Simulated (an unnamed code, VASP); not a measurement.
**ZrP2: VASP beside the unnamed code**

Aim: how closely do two programs agree when they are given the same cell, functional and k mesh? The cell is taken from a series of runs on this material, whose earlier steps may have relaxed, scaled, displaced or heated it; both programs get it as it stands.

Method: plane waves, with VASP 6.6.1 beside it; PBE, in the unnamed code.

### 1. Set-up

Symmetry: Pnma, No. 62, orthorhombic system. The conventional cell has a = 6.505 Å, b = 3.517 Å, c = 8.757 Å, α = 90.00°, β = 90.00°, γ = 90.00°. Nearest to Zr lie 9 P at 2.70 to 2.81 Å. P has 5 Zr at 2.70 to 2.81 Å and 2 P at 2.76 Å nearest. Nearest to P lie 4 P at 2.36 to 2.76 Å and 4 Zr at 2.70 to 2.75 Å. Farther neighbours are not listed.

Coordinates:

```cif
data_structure
_symmetry_space_group_name_H-M 'P 1'
_symmetry_Int_Tables_number 1
_cell_length_a 6.5050
_cell_length_b 3.5169
_cell_length_c 8.7570
_cell_angle_alpha 90.000
_cell_angle_beta 90.000
_cell_angle_gamma 90.000
_cell_volume 200.34
loop_
_atom_site_label
_atom_site_type_symbol
_atom_site_fract_x
_atom_site_fract_y
_atom_site_fract_z
_atom_site_occupancy
Zr1 Zr 0.28038 0.25000 0.16277 1
Zr2 Zr 0.21962 0.75000 0.66277 1
Zr3 Zr 0.78038 0.25000 0.33723 1
Zr4 Zr 0.71962 0.75000 0.83723 1
P5 P 0.90490 0.25000 0.64460 1
P6 P 0.59510 0.75000 0.14460 1
P7 P 0.40490 0.25000 0.85540 1
P8 P 0.09510 0.75000 0.35540 1
P9 P 0.89080 0.25000 0.03960 1
P10 P 0.60920 0.75000 0.53960 1
P11 P 0.39080 0.25000 0.46040 1
P12 P 0.10920 0.75000 0.96040 1
```

### 2. The unnamed code: relaxation of cell and atoms, PBE

The unnamed code runs on its default PAW (the set named soft_2) files.

The relaxed volume is the usual yardstick between codes: in a stiff, nearly cubic crystal its relative difference is about their pressure difference at one cell divided by the bulk modulus.

Input file input.yaml:

```yaml
crystal:
  lattice:
    - [6.505, 0.0, 0.0]
    - [0.0, 3.5169, 0.0]
    - [0.0, 0.0, 8.757]
  atoms:
    - { symbol: Zr, position: [0.28038, 0.25, 0.16277] }
    - { symbol: Zr, position: [0.21962, 0.75, 0.66277] }
    - { symbol: Zr, position: [0.78038, 0.25, 0.33723] }
    - { symbol: Zr, position: [0.71962, 0.75, 0.83723] }
    - { symbol: P, position: [0.9049, 0.25, 0.6446] }
    - { symbol: P, position: [0.5951, 0.75, 0.1446] }
    - { symbol: P, position: [0.4049, 0.25, 0.8554] }
    - { symbol: P, position: [0.0951, 0.75, 0.3554] }
    - { symbol: P, position: [0.8908, 0.25, 0.0396] }
    - { symbol: P, position: [0.6092, 0.75, 0.5396] }
    - { symbol: P, position: [0.3908, 0.25, 0.4604] }
    - { symbol: P, position: [0.1092, 0.75, 0.9604] }
kpoints:
  mp_grid: { grid: [6, 8, 4] }
hamiltonian:
  xc: pbe
scf:
  occupations: { method: gaussian, width: 0.1 }
output:
  forces: true
  stress: true
  eigenvalues: true
relax:
  adjacent_minimum: "off"
  f_tol: 0.005
  max_steps: 60
  cell: { stress_tol: 0.03 }
```

Launch:

```
dft run input.yaml --threads 8 --pin off --max-ram 16384MiB --backend cpu --events-out ev --progress --plain --runs-dir out
```

Numbers of over 12 decimals in the logs are rounded to 6 here.

The program printed:

```text
Engine: dft, aarch64-unknown-linux-gnu
Pseudopotentials: kind: paw
Pseudopotential: Zr, paw, valence charge 12, recommended cutoff 420 eV (normal), Zr.paw
Pseudopotential: P, paw, valence charge 5, recommended cutoff 420 eV (normal), P.paw
Functional definition: PBE
  parameter kappa = 0.804
  parameter beta = 0.066725
  exchange = pbe_x(kappa = kappa, mu = beta*pi^2/3)
  correlation = pbe_c(beta = beta)
Crystal: 12 atoms, lattice volume = 200.338 Å³
Basis set: ecut = 420 eV, 3903 PW (Γ), exchange–correlation on 90×48×120 points (8 copies of the dense FFT grid, shifted against one another)
Bands: 56, of which v1, the nominal top of the filled ones, is band 44 counted from 1 (43 counted from 0)
Symmetry: 8 space group operations
Space group: Pnma (ITA 62), of the structure as read, at distance tolerance 5.9e-5 Å
k-points: 60 of 192
Non-local potential: Zr, projectors of the file, l = 0: 3, l = 1: 2, l = 2: 2, l = 3: 2
Non-local potential: P, projectors of the file, l = 0: 2, l = 1: 2, l = 2: 2
PAW form: soft (Blöchl's): semilocal exchange-correlation on the pseudo side does not see the compensation charge
PAW one-centre angular grid: Zr, 590 points (default); XC on 64 Gauss nodes
PAW one-centre angular grid: P, 110 points (default); XC on 64 Gauss nodes
Initial density: superposition of atomic densities (neutral atoms: chi_scale 0, normalization atom), corrected by the library's trained network
Initial wavefunctions: pseudopotential atomic-orbital guess
Functional: x = pbe(κ = 0.804, μ = 0.219515), c = pbe(β = 0.066725)
SCF iter   1: F=—  HF=-22792.934177 eV  |F-HF|=—  |Δ(HF+E_count)|=         —  Δρ=4.03e-3  dr2=1.77e-2  ethr=1.77e-3  ⟨swp⟩=6.9  Hψ=15168  notcnv=0
preconditioner: auto → Kerker (q_TF=auto, 2.379 Å⁻¹)  [metal: Δε(μ)=0.064 eV  Ē_g=7.426 eV  σ=0.100 eV  W_gap=0.35  n_scr=48 (ndim 8)  ℏωp=19.6 eV  f_vac=0.000  D(μ)=1.28/eV (n_scr^D=4)]
SCF iter   2: F=—  HF=-22792.940468 eV  |F-HF|=—  |Δ(HF+E_count)|=   6.29e-3  Δρ=2.36e-3  dr2=7.56e-3  ethr=2.02e-5  ⟨swp⟩=2.2  Hψ=6475  notcnv=0  defer=2
SCF iter   3: F=—  HF=-22792.944226 eV  |F-HF|=—  |Δ(HF+E_count)|=   3.76e-3  Δρ=3.57e-4  dr2=5.16e-4  ethr=8.59e-6  ⟨swp⟩=2.0  Hψ=4466  notcnv=0  defer=2
SCF iter   4: F=—  HF=-22792.944166 eV  |F-HF|=—  |Δ(HF+E_count)|=   5.98e-5  Δρ=1.76e-4  dr2=1.18e-4  ethr=5.86e-7  ⟨swp⟩=2.4  Hψ=4371  notcnv=0  defer=2
SCF iter   5: F=—  HF=-22792.944154 eV  |F-HF|=—  |Δ(HF+E_count)|=   1.22e-5  Δρ=3.69e-5  dr2=4.68e-6  ethr=1.34e-7  ⟨swp⟩=2.0  Hψ=4243  notcnv=0  defer=2
SCF iter   6: F=—  HF=-22792.944162 eV  |F-HF|=—  |Δ(HF+E_count)|=   8.52e-6  Δρ=1.16e-5  dr2=3.76e-7  ethr=5.32e-9  ⟨swp⟩=2.0  Hψ=4512  notcnv=0  defer=2
SCF iter   7: F=-22792.944162 eV  HF=-22792.944162 eV  |F-HF|=6.29e-9  |Δ(HF+E_count)|=   1.61e-8  Δρ=2.99e-6  dr2=2.41e-8  ethr=1.14e-10  ⟨swp⟩=10.2  Hψ=14057  notcnv=0
SCF 1 converged in 7 iterations: F = -22792.944162 eV  dr2 = 2.41e-8
  greatest PAW one-centre occupation: 0.996 electrons in one spin orbital (limit 2), on the Zr atom at site 2 (counted from 0), in its partial waves of l = 0
relax step   1: F+E_penalty+E_count = -22792.94416221 eV  Δ(F+E_penalty+E_count) = +0.000e0 eV  max|allowed force component| = 7.816e-2 eV/Å  Δτ_max = 0.0000 Å  P = +1.009 GPa  Ω = 200.338 Å³  (7 SCF iters, dr2 threshold 1.00e-7 eV, accepted)
[...]
relax step   5: F+E_penalty+E_count = -22792.95319939 eV  Δ(F+E_penalty+E_count) = -5.983e-5 eV  max|allowed force component| = 3.669e-3 eV/Å  Δτ_max = 0.0015 Å  P = -0.006 GPa  Ω = 201.615 Å³  energy of the carried Pulay correction = -2.433e-4 eV  (4 SCF iters, dr2 threshold 4.03e-8 eV, accepted)
[...]
relax step   6: F+E_penalty+E_count = -22792.95346710 eV  Δ(F+E_penalty+E_count) = -2.677e-4 eV  max|allowed force component| = 3.663e-3 eV/Å  Δτ_max = 0.0000 Å  P = -0.004 GPa  Ω = 201.615 Å³  stress off target by 2.78e-2 GPa  SCF on the basis re-selected at this cell (its energy is not comparable with the rows above)  (5 SCF iters)
basis re-selected at this cell: Δ(F+E_penalty+E_count) = -2.677e-4 eV, ΔP = +0.002 GPa vs the last step (what re-selecting the basis moved, of the pressure what is left beyond the Pulay correction that the steps carried, after the strain that the cell walked since its last selection, with what the two solves' SCF thresholds leave and, on support functions, any second-order correction that the steps lacked; it is no m [...]
SCF converged after 5 iterations
Free energy (F): -22792.953467 eV
Harris-Foulkes:  -22792.953467 eV  (|F-HF|=1.46e-11)
Internal energy: -22792.947181 eV  (E = F + TS)
E sigma→0 (E₀):  -22792.950324 eV
Entropy (-TS):   -0.006286 eV (-0.524 meV/atom)
Fermi energy:    12.923698 eV
--- Per-component energies (eV) ---
  E_band       = -219.291391
  E_kinetic    = 1907.306761
  E_local      = -2984.588679  (includes V_loc(G=0)·N_el)
  E_nonlocal   = 584.441163
  E_hartree    = 958.953010
  E_xc         = -1149.380852
  E_vxc        = -1264.805112  (∫ρ·V_xc dr)
  E_paw        = -16369.157166  (= ΣΔE_a)
  E_vpaw       = -379.551590  (= ΣTr[D̂ρ^β])
  E_aug_tail   = 0.000118  (compensation charges beyond the density's cutoff)
  E_ewald      = -5740.521536
  E_smearing   = -0.006286  (= −TS)
  E_closure    = -0.000000  (closes the sum)
  Σ components = -22792.953467   (vs F -22792.953467, Δ=0.00e0)
--- Forces (eV/Å), atoms counted from 1 ---
  atom   1  Zr     0.00252269     0.00000000    -0.00152782
  atom   2  Zr    -0.00252269    -0.00000000    -0.00152782
  atom   3  Zr     0.00252269    -0.00000000     0.00152782
  atom   4  Zr    -0.00252269     0.00000000     0.00152782
  atom   5  P      0.00133620     0.00000000    -0.00143415
  atom   6  P     -0.00133620     0.00000000    -0.00143415
  atom   7  P      0.00133620     0.00000000     0.00143415
  atom   8  P     -0.00133620     0.00000000     0.00143415
  atom   9  P      0.00168904     0.00000000     0.00366308
  atom  10  P     -0.00168904     0.00000000     0.00366308
  atom  11  P      0.00168904     0.00000000    -0.00366308
  atom  12  P     -0.00168904     0.00000000    -0.00366308
  max |Σ_I F_I| component: 2.26e-17 eV/Å
--- Stress (GPa, compression-positive) ---
       -0.027829      -0.000000       0.000000
       -0.000000      -0.003511       0.000000
        0.000000       0.000000       0.019327
  P = ⅓ Tr σ = -0.0040 GPa (-0.040 kbar)
--- Band table (eV; the first three rows and the last of 60) ---
  k-point 0: bands = [... 40 lower, 11.0511, 11.8867, 12.0445, 12.6759, 12.8849, 13.6544, 13.7508, 13.8104, ... 8 higher]
  k-point 1: bands = [... 40 lower, 11.5209, 11.6390, 12.2012, 12.6246, 13.0378, 13.6990, 13.7011, 13.8708, ... 8 higher]
  k-point 2: bands = [... 40 lower, 11.5608, 11.5608, 12.6535, 12.6535, 13.0725, 13.0725, 13.8805, 13.8805, ... 8 higher]
  k-point 59: bands = [... 40 lower, 10.9165, 10.9165, 10.9165, 10.9165, 14.7230, 14.7230, 14.7230, 14.7230, ... 8 higher]
--- Relaxed structure (5 steps of the walk, 4 accepted, 1 SCFs on fresh bases) ---
  F+E_penalty+E_count = -22792.95346710 eV   max|allowed force component| = 3.663e-3 eV/Å   (the final SCF, on the basis selected at the relaxed cell)
  cell:  # Å, volume = 201.6150 Å³
    - [6.500723, 0, 0]
    - [0, 3.523243, 0]
    - [0, 0, 8.802754]
  atoms:
    - { symbol: Zr, position: [0.279189, 0.25, 0.163063] }
    - { symbol: Zr, position: [0.220811, 0.750000, 0.663063] }
    - { symbol: Zr, position: [0.779189, 0.25, 0.336937] }
    - { symbol: Zr, position: [0.720811, 0.750000, 0.836937] }
    - { symbol: P, position: [0.903499, 0.25, 0.643828] }
    - { symbol: P, position: [0.596501, 0.750000, 0.143828] }
    - { symbol: P, position: [0.403499, 0.25, 0.856172] }
    - { symbol: P, position: [0.096501, 0.750000, 0.356172] }
    - { symbol: P, position: [0.889674, 0.25, 0.039652] }
    - { symbol: P, position: [0.610326, 0.750000, 0.539652] }
    - { symbol: P, position: [0.389674, 0.25, 0.460348] }
    - { symbol: P, position: [0.110326, 0.750000, 0.960348] }
```

The job ended after 34 s (8 threads of Arm Neoverse V2, shared host; peak memory 1.2 GiB).

Reading the cycles: dr2 is the Hartree energy of the density residual (eV), the measure of convergence; HF is the Harris–Foulkes estimate of the energy, which meets the free energy F at convergence.

[end of part 1 of 2]

[Lines on the potential files, build, host, timing and source positions are cut from VASP's logs without a mark.]

[Logs are printed without paths, hosts, clocks, repeated set-up lines and the standing remarks that a program may print on its own settings, such as how far it seeks lower states.]

[Hosts, paths, dates, database ids (printed as entryN), source tags and the programs' standing remarks are cut or masked in the printed files.]

[VASP runs that did not converge can be left out without a line of their own.]
